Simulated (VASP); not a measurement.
# Lattice of InBi across functionals and dispersion corrections, part 3 of 4

How close do the usual functionals, with and without dispersion, come to the cell of InBi? LASPH is on for some levels and off for others; the table marks which. The start is a cell from a database of measured crystal structures.

VASP 6.6.1, plane waves and PAW; the level of theory is named at each step.

So far. Step 3 (Relaxation with PBEsol): It ends at 29.01 Å³/atom, -2.9 % from the start, with 0.02 GPa left. The conventional cell has a = 4.917 and c = 4.800 Å. Step 4 (Relaxation with r2SCAN): It ends at 31.17 Å³/atom, +4.3 % from the start, with -0.02 GPa left. The conventional cell has a = 4.918 and c = 5.154 Å.

**5. Relaxation with r2SCAN + rVV10**

This step: r2SCAN with rVV10; plane waves and PAW (In_d, Bi_d) (VASP 6.6.1).

LUSE_VDW switches on a nonlocal correlation term for dispersion.

Input file INCAR:

```
SYSTEM = InBi
PREC = Accurate
ENCUT = 520
EDIFF = 1E-06
NELM = 100
ISMEAR = -1
SIGMA = 0.05
LREAL = .FALSE.
ALGO = Normal
METAGGA = R2SCAN
LUSE_VDW = .TRUE.
IVDW_NL = 2
BPARAM = 11.95
CPARAM = 0.0093
LASPH = .TRUE.
NBANDS = 34
LORBIT = 11
LWAVE = .FALSE.
LCHARG = .FALSE.
KPAR = 4
IBRION = 2
NSW = 60
ISIF = 3
EDIFFG = -0.01
```

Input file POSCAR:

```
InBi
1.0
    5.0050000000      0.0000000000      0.0000000000
    0.0000000000      5.0050000000      0.0000000000
    0.0000000000      0.0000000000      4.7710000000
In Bi
2 2
Direct
    0.0000000000      0.0000000000      0.0000000000
    0.5000000000      0.5000000000      0.0000000000
    0.0000000000      0.5000000000      0.3930000000
    0.5000000000      0.0000000000      0.6070000000
```

Input file KPOINTS:

```
Automatic mesh
0
Gamma
5 5 5
0 0 0
```

PAW data sets: In_d and Bi_d (PBE family, release 64).

Started as:

```
$ mpirun -np 4 vasp_std
```

What it wrote:

```text
[banner, memory and clock lines left out]
running    4 mpi-ranks, on    1 nodes
[...]
|                                                                             |
|               ----> ADVICE to this user running VASP <----                  |
|                                                                             |
|     You have switched on vdW-DFT.                                           |
|     This routine was written and supplied by Jiri Klimes. We recommend      |
|     that you carefully read and cite the following publications:            |
|       J. Klimes, D.R. Bowler, A. Michelides                                 |
|          J. Phys.: Cond Matt. 22 022201 (2010)                              |
|       J. Klimes, D.R. Bowler, A. Michelides                                 |
|          Phys. Rev. B. 83, 195131 (2011)                                    |
|     and references therein.                                                 |
|                                                                             |

 [... a notice as in an earlier step ...]

 LDA part: xc-table for (None), standard interpolation
 POSCAR, INCAR and KPOINTS ok, starting setup
[...]
entering main loop
       N       E                     dE             d eps       ncg     rms          rms(c)
Total rVV10 correction in eV:      1.5040330    60.6623632
Total rVV10 correction in eV:      1.5040330    60.6623632
Total rVV10 correction in eV:      1.5040330    60.6623632
Total rVV10 correction in eV:      1.5040330    60.6623632
DAV:   1     0.461720386957E+03    0.46172E+03   -0.29303E+04  1224   0.218E+03
DAV:   2    -0.103937588426E+03   -0.56566E+03   -0.55969E+03  1224   0.546E+02
DAV:   3    -0.169344373274E+03   -0.65407E+02   -0.64789E+02  1404   0.214E+02
DAV:   4    -0.172442762182E+03   -0.30984E+01   -0.30900E+01  1490   0.492E+01
DAV:   5    -0.172606526795E+03   -0.16376E+00   -0.16372E+00  1986   0.976E+00    0.524E+00
Total rVV10 correction in eV:      1.4927354    60.6623663
Total rVV10 correction in eV:      1.4927354    60.6623663
Total rVV10 correction in eV:      1.4927354    60.6623663
Total rVV10 correction in eV:      1.4927354    60.6623663
DAV:   6    -0.160743777378E+03    0.11863E+02   -0.44763E+00  1430   0.301E+01    0.224E+00
Total rVV10 correction in eV:      1.4926433    60.6623664
Total rVV10 correction in eV:      1.4926433    60.6623664
Total rVV10 correction in eV:      1.4926433    60.6623664
Total rVV10 correction in eV:      1.4926433    60.6623664
DAV:   7    -0.160742234723E+03    0.15427E-02   -0.82610E-02  1426   0.306E+00    0.152E+00
Total rVV10 correction in eV:      1.4917570    60.6623664
Total rVV10 correction in eV:      1.4917570    60.6623664
Total rVV10 correction in eV:      1.4917570    60.6623664
Total rVV10 correction in eV:      1.4917570    60.6623664
[...]
DAV:  10    -0.160762926875E+03   -0.18802E-03   -0.56381E-04  1924   0.186E-01    0.567E-01
Total rVV10 correction in eV:      1.4905046    60.6623664
Total rVV10 correction in eV:      1.4905046    60.6623664
Total rVV10 correction in eV:      1.4905046    60.6623664
Total rVV10 correction in eV:      1.4905046    60.6623664
DAV:  11    -0.160762175159E+03    0.75172E-03   -0.33610E-03  1530   0.730E-01    0.202E-01
Total rVV10 correction in eV:      1.4905108    60.6623664
Total rVV10 correction in eV:      1.4905108    60.6623664
Total rVV10 correction in eV:      1.4905108    60.6623664
Total rVV10 correction in eV:      1.4905108    60.6623664
DAV:  12    -0.160762213186E+03   -0.38027E-04   -0.15057E-04  1616   0.923E-02    0.103E-01
Total rVV10 correction in eV:      1.4905779    60.6623664
Total rVV10 correction in eV:      1.4905779    60.6623664
Total rVV10 correction in eV:      1.4905779    60.6623664
Total rVV10 correction in eV:      1.4905779    60.6623664
DAV:  13    -0.160762218635E+03   -0.54494E-05   -0.36382E-05  1578   0.664E-02    0.710E-02
Total rVV10 correction in eV:      1.4905778    60.6623664
Total rVV10 correction in eV:      1.4905778    60.6623664
Total rVV10 correction in eV:      1.4905778    60.6623664
Total rVV10 correction in eV:      1.4905778    60.6623664
DAV:  14    -0.160762216624E+03    0.20117E-05   -0.70500E-06  1254   0.263E-02    0.350E-02
Total rVV10 correction in eV:      1.4905864    60.6623664
Total rVV10 correction in eV:      1.4905864    60.6623664
Total rVV10 correction in eV:      1.4905864    60.6623664
Total rVV10 correction in eV:      1.4905864    60.6623664
DAV:  15    -0.160762216961E+03   -0.33779E-06   -0.10649E-06   684   0.926E-03
Total rVV10 correction in eV:      1.4905607    60.6623664
Total rVV10 correction in eV:      1.4905607    60.6623664
Total rVV10 correction in eV:      1.4905607    60.6623664
Total rVV10 correction in eV:      1.4905607    60.6623664
Total rVV10 correction in eV:      1.4905771    60.6623664
Total rVV10 correction in eV:      1.4905771    60.6623664
Total rVV10 correction in eV:      1.4905771    60.6623664
Total rVV10 correction in eV:      1.4905771    60.6623664
   1 F= -.16076222E+03 E0= -.16075842E+03  d E =-.160762E+03
[... from here on, the cycles between the ionic steps are left out ...]
   2 F= -.16076929E+03 E0= -.16076596E+03  d E =-.707719E-02
   3 F= -.16077124E+03 E0= -.16076825E+03  d E =-.901877E-02
   4 F= -.16077463E+03 E0= -.16077170E+03  d E =-.339323E-02
   5 F= -.16077785E+03 E0= -.16077485E+03  d E =-.661004E-02
   6 F= -.16077788E+03 E0= -.16077486E+03  d E =-.664903E-02
   7 F= -.16077948E+03 E0= -.16077649E+03  d E =-.159689E-02
   8 F= -.16078012E+03 E0= -.16077715E+03  d E =-.223520E-02
   9 F= -.16078094E+03 E0= -.16077795E+03  d E =-.818249E-03
  10 F= -.16078144E+03 E0= -.16077844E+03  d E =-.132134E-02
  11 F= -.16078102E+03 E0= -.16077799E+03  d E =-.903561E-03
  12 F= -.16078152E+03 E0= -.16077850E+03  d E =-.139519E-02
  13 F= -.16078177E+03 E0= -.16077873E+03  d E =-.252947E-03
  14 F= -.16078217E+03 E0= -.16077903E+03  d E =-.650777E-03
  15 F= -.16078237E+03 E0= -.16077916E+03  d E =-.207442E-03
  16 F= -.16078246E+03 E0= -.16077915E+03  d E =-.289970E-03
[...]
hard stop encountered!  aborting job ...
[...]
|     The electronic self-consistency was not achieved in the given           |
[...]
soft stop encountered!  aborting job ...
  17 F= -.16078255E+03 E0= -.16077915E+03  d E =-.679594E-02
 deleting file STOPCAR
```

It took 31 min on 4 MPI ranks of AMD EPYC 7R43, shared host; peak memory 1.8 GiB.

The run was stopped at its time limit, by a STOPCAR file.

By then 16 ionic steps had been finished.

More ranks or a longer limit would be the way on, or going on from the last geometry.

**6. Relaxation with BLYP + D3(BJ)**

This step: BLYP with D3(BJ); plane waves and PAW (In_d, Bi_d) (VASP 6.6.1).

BLYP comes from molecular chemistry and underbinds dense solids. A dispersion term adds the long-range attraction that semilocal functionals lack. D3 with Becke-Johnson damping keeps a finite attraction at short range.

INCAR: that of step 5 with these lines changed.

```diff
@@ -9,8 +9,12 @@
 ALGO = Normal
-METAGGA = R2SCAN
-LUSE_VDW = .TRUE.
-IVDW_NL = 2
-BPARAM = 11.95
-CPARAM = 0.0093
-LASPH = .TRUE.
+GGA = B5
+ALDAX = 1
+AGGAX = 1
+AGGAC = 1
+ALDAC = 0
+IVDW = 12
+VDW_S6 = 1
+VDW_S8 = 2.6996
+VDW_A1 = 0.4298
+VDW_A2 = 4.2359
 NBANDS = 34
```

POSCAR is that of step 5.

KPOINTS is that of step 5.

Started as:

```
$ mpirun -np 4 vasp_std
```

What it wrote:

```text
[banner, memory and clock lines left out]
running    4 mpi-ranks, on    1 nodes
[...]
[... a notice as in an earlier step ...]

 LDA part: xc-table for (Slater(with rela. corr.)+VWN5), standard interpolation
 POSCAR, INCAR and KPOINTS ok, starting setup
[...]
entering main loop
       N       E                     dE             d eps       ncg     rms          rms(c)
DAV:   1     0.610587939604E+03    0.61059E+03   -0.28652E+04  1224   0.213E+03
DAV:   2     0.568929641761E+02   -0.55369E+03   -0.54796E+03  1224   0.534E+02
DAV:   3    -0.695621670559E+01   -0.63849E+02   -0.63252E+02  1418   0.208E+02
DAV:   4    -0.990832711424E+01   -0.29521E+01   -0.29439E+01  1442   0.477E+01
[...]
DAV:  11    -0.995981024638E+01   -0.17418E-05   -0.81897E-06  1214   0.193E-02    0.555E-03
DAV:  12    -0.995980903129E+01    0.12151E-05   -0.15757E-06   812   0.141E-02    0.170E-03
DAV:  13    -0.995980924339E+01   -0.21210E-06   -0.49113E-07   712   0.835E-03
   1 F= -.13877771E+02 E0= -.13873473E+02  d E =-.138778E+02
[... from here on, the cycles between the ionic steps are left out ...]
   2 F= -.13883712E+02 E0= -.13879489E+02  d E =-.594086E-02
   3 F= -.13885855E+02 E0= -.13881725E+02  d E =-.808356E-02
   4 F= -.13888033E+02 E0= -.13884112E+02  d E =-.217773E-02
   5 F= -.13888035E+02 E0= -.13884125E+02  d E =-.218062E-02
   6 F= -.13888020E+02 E0= -.13884135E+02  d E =0.154136E-04
 trial-energy change:    0.000015  1 .order   -0.000049   -0.000086   -0.000011
 step:   1.3786(harm=  1.3786)  dis= 0.00080  next Energy=   -13.888085 (dE=-0.497E-04)
 reached required accuracy - stopping structural energy minimisation
```

Run time: 3.2 min. Hardware: 4 MPI ranks; peak memory 0.92 GiB.

From OUTCAR (step 6):

```text
 Edisp (eV)   -3.90462

 Edisp (eV)   -3.90145

  Total       0.00398     0.00398     0.01030     0.00000     0.00000     0.00000
  in kB       0.05314     0.05314     0.13754     0.00000     0.00000     0.00000
  external pressure =        0.08 kB  Pullay stress =        0.00 kB

 POSITION                                       TOTAL-FORCE (eV/Angst)
 -----------------------------------------------------------------------------------
      0.00000      0.00000      4.87235        -0.000000     -0.000000      0.000000
      2.48096      2.48096     -0.00000         0.000000      0.000000      0.000000
      4.96193      2.48096      1.93052        -0.000000      0.000000      0.000396
      2.48096      0.00000      2.94183         0.000000     -0.000000     -0.000396
 -----------------------------------------------------------------------------------
    total drift:                               -0.000000     -0.000000      0.000000

  FREE ENERGIE OF THE ION-ELECTRON SYSTEM (eV)
  ---------------------------------------------------
  free  energy   TOTEN  =       -13.8880200003 eV

  energy  without entropy=      -13.8802507186  energy(sigma->0) =      -13.88413536

[... 2 parts as in an earlier step ...]

[... 2 further parts left out ...]
[key lines of the parts left out:]
E-fermi :   7.2809
```

Dispersion corrections of this kind ignore metallic screening and tend to overbind metals.

It ends at 29.99 Å³/atom, +0.4 % from the start, with 0.01 GPa left. The conventional cell has a = 4.962 and c = 4.872 Å.

**7. Relaxation with PBEsol + D3(BJ)**

This step: PBEsol with D3(BJ); plane waves and PAW (In_d, Bi_d) (VASP 6.6.1).

INCAR: that of step 6 with these lines changed.

```diff
@@ -9,12 +9,4 @@
 ALGO = Normal
-GGA = B5
-ALDAX = 1
-AGGAX = 1
-AGGAC = 1
-ALDAC = 0
+GGA = PS
 IVDW = 12
-VDW_S6 = 1
-VDW_S8 = 2.6996
-VDW_A1 = 0.4298
-VDW_A2 = 4.2359
 NBANDS = 34
```

POSCAR is that of step 6.

KPOINTS is that of step 6.

Started as:

```
$ mpirun -np 4 vasp_std
```

What it wrote:

```text
[... set-up lines as in an earlier step ...]
 entering main loop
       N       E                     dE             d eps       ncg     rms          rms(c)
[... 11 cycles as in an earlier step ...]
   1 F= -.16384979E+02 E0= -.16380783E+02  d E =-.163850E+02
[... from here on, the cycles between the ionic steps are left out ...]
   2 F= -.16473567E+02 E0= -.16470051E+02  d E =-.885877E-01
   3 F= -.16484240E+02 E0= -.16480525E+02  d E =-.992609E-01
   4 F= -.16495699E+02 E0= -.16492117E+02  d E =-.114583E-01
   5 F= -.16508870E+02 E0= -.16505624E+02  d E =-.246299E-01
   6 F= -.16511483E+02 E0= -.16508017E+02  d E =-.261305E-02
   7 F= -.16512888E+02 E0= -.16509253E+02  d E =-.401814E-02
   8 F= -.16512859E+02 E0= -.16509024E+02  d E =-.398883E-02
   9 F= -.16513328E+02 E0= -.16509582E+02  d E =-.445803E-02
  10 F= -.16514432E+02 E0= -.16510638E+02  d E =-.110383E-02
  11 F= -.16514432E+02 E0= -.16510637E+02  d E =-.110392E-02
  12 F= -.16514493E+02 E0= -.16510702E+02  d E =-.607642E-04
  13 F= -.16514585E+02 E0= -.16510805E+02  d E =-.153196E-03
[...]
reached required accuracy - stopping structural energy minimisation
```

The job ended after 3.6 min (4 MPI ranks; peak memory 0.93 GiB).

Parts of OUTCAR (step 7):

```text
 Edisp (eV)   -1.83752

 Edisp (eV)   -1.83826

  Total      -0.00680    -0.00680     0.00432     0.00000     0.00000     0.00000
  in kB      -0.09915    -0.09915     0.06291     0.00000     0.00000     0.00000
  external pressure =       -0.05 kB  Pullay stress =        0.00 kB

 POSITION                                       TOTAL-FORCE (eV/Angst)
 -----------------------------------------------------------------------------------
      0.00000      0.00000      0.00000        -0.000000     -0.000000      0.000000
      2.42491      2.42491      0.00000         0.000000      0.000000      0.000000
      0.00000      2.42491      1.93128         0.000000      0.000000      0.003344
      2.42491      0.00000      2.74192        -0.000000     -0.000000     -0.003344
 -----------------------------------------------------------------------------------
    total drift:                               -0.000000     -0.000000      0.000000

  FREE ENERGIE OF THE ION-ELECTRON SYSTEM (eV)
  ---------------------------------------------------
  free  energy   TOTEN  =       -16.5145853447 eV

  energy  without entropy=      -16.5070239979  energy(sigma->0) =      -16.51080467

[... 2 parts as in an earlier step ...]

[... 2 further parts left out ...]
[key lines of the parts left out:]
E-fermi :   7.7667
```

After so large a change of volume the plane waves of the start cell no longer fit, so the final stress carries a basis-set error.

It ends at 27.48 Å³/atom, -8.0 % from the start, with 0.00 GPa left. The conventional cell has a = 4.850 and c = 4.673 Å. Against plain PBEsol, the dispersion term moves a by -1.4 % and c by -2.7 %.

**8. Relaxation with optB86b-vdW**

This step: optB86b-vdW; plane waves and PAW (In_d, Bi_d) (VASP 6.6.1).

optB86b-vdW pairs nonlocal correlation with a less repulsive exchange of B86b form.

INCAR: that of step 7 with these lines changed.

```diff
@@ -9,4 +9,8 @@
 ALGO = Normal
-GGA = PS
-IVDW = 12
+GGA = MK
+AGGAC = 0
+LUSE_VDW = .TRUE.
+PARAM1 = 0.1234
+PARAM2 = 1
+LASPH = .TRUE.
 NBANDS = 34
```

POSCAR is that of step 7.

KPOINTS is that of step 7.

Started as:

```
$ mpirun -np 4 vasp_std
```

What it wrote:

```text
[banner, memory and clock lines left out]
running    4 mpi-ranks, on    1 nodes
[...]
[... a notice as in an earlier step ...]

 [... a notice as in an earlier step ...]

 LDA part: xc-table for (Slater+PW92), standard interpolation
 POSCAR, INCAR and KPOINTS ok, starting setup
[...]
entering main loop
       N       E                     dE             d eps       ncg     rms          rms(c)
DAV:   1     0.615792896661E+03    0.61579E+03   -0.28672E+04  1224   0.213E+03
DAV:   2     0.660930128032E+02   -0.54970E+03   -0.54397E+03  1224   0.534E+02
DAV:   3     0.262786949187E+01   -0.63465E+02   -0.62885E+02  1416   0.207E+02
DAV:   4    -0.296674171043E+00   -0.29245E+01   -0.29166E+01  1432   0.473E+01
[...]
DAV:   9    -0.382740293486E+00   -0.14035E-03   -0.46980E-04  1800   0.164E-01    0.359E-02
DAV:  10    -0.382740668467E+00   -0.37498E-06   -0.33642E-05  1490   0.521E-02    0.864E-03
DAV:  11    -0.382741212175E+00   -0.54371E-06   -0.35714E-06  1042   0.144E-02
   1 F= -.38274121E+00 E0= -.37849076E+00  d E =-.382741E+00
[... from here on, the cycles between the ionic steps are left out ...]
   2 F= -.39119439E+00 E0= -.38704299E+00  d E =-.845318E-02
   3 F= -.39454478E+00 E0= -.39050913E+00  d E =-.118036E-01
   4 F= -.39807156E+00 E0= -.39425905E+00  d E =-.352678E-02
   5 F= -.39802106E+00 E0= -.39423343E+00  d E =-.347628E-02
   6 F= -.39802287E+00 E0= -.39422966E+00  d E =-.347809E-02
   7 F= -.39839214E+00 E0= -.39459661E+00  d E =-.369269E-03
   8 F= -.39855580E+00 E0= -.39475695E+00  d E =-.532929E-03
   9 F= -.39879924E+00 E0= -.39495623E+00  d E =-.243446E-03
  10 F= -.39897719E+00 E0= -.39510624E+00  d E =-.421393E-03
  11 F= -.39905147E+00 E0= -.39513275E+00  d E =-.495675E-03
  12 F= -.39911925E+00 E0= -.39516254E+00  d E =-.677749E-04
 trial-energy change:   -0.000068  1 .order   -0.000066   -0.000146    0.000014
 step:   0.8163(harm=  0.8163)  dis= 0.00226  next Energy=    -0.399118 (dE=-0.668E-04)
 reached required accuracy - stopping structural energy minimisation
```

Run time: 12 min. Hardware: 4 MPI ranks; peak memory 2.1 GiB.

Parts of OUTCAR (step 8):

```text
  Total        0.0066945      0.0066945      0.0167409      0.0000000     -0.0000000      0.0000000
  in kB        0.0898441      0.0898441      0.2246737      0.0000000     -0.0000000      0.0000000
  external PRESSURE =       0.1347873 kB  Pullay stress =       0.0000000 kB

 POSITION                                       TOTAL-FORCE (eV/Angst)
 -----------------------------------------------------------------------------------
      0.00000      0.00000      0.00000         0.000000      0.000000      0.000000
      2.48273      2.48273     -0.00000         0.000000     -0.000000      0.000000
      0.00000      2.48273      1.95340         0.000000      0.000000     -0.002628
      2.48273     -0.00000      2.88852        -0.000000     -0.000000      0.002628
 -----------------------------------------------------------------------------------
    total drift:                               -0.000000      0.000000     -0.000000

  FREE ENERGIE OF THE ION-ELECTRON SYSTEM (eV)
  ---------------------------------------------------
  free  energy   TOTEN  =        -0.3991192454 eV

  energy  without entropy=       -0.3912058418  energy(sigma->0) =       -0.39516254

[... 2 parts as in an earlier step ...]

[... 2 further parts left out ...]
[key lines of the parts left out:]
E-fermi :   6.7708
```

It ends at 29.85 Å³/atom, -0.1 % from the start, with 0.01 GPa left. The conventional cell has a = 4.965 and c = 4.842 Å.

(Part 3 of 4 ends here.)

[Lines on the potential files, build, host, timing and source positions are cut from VASP's logs without a mark.]

[Logs are printed without paths, hosts, clocks, repeated set-up lines and the standing remarks that a program may print on its own settings, such as how far it seeks lower states.]

[Hosts, paths, dates, database ids (printed as entryN), source tags and the programs' standing remarks are cut or masked in the printed files.]

[A measured line is paired with the nearest computed mode of its activity, which favours agreement.]

[In band tables of VASP the shares of atoms and orbitals are scaled to a sum of 1 inside the atoms' spheres.]
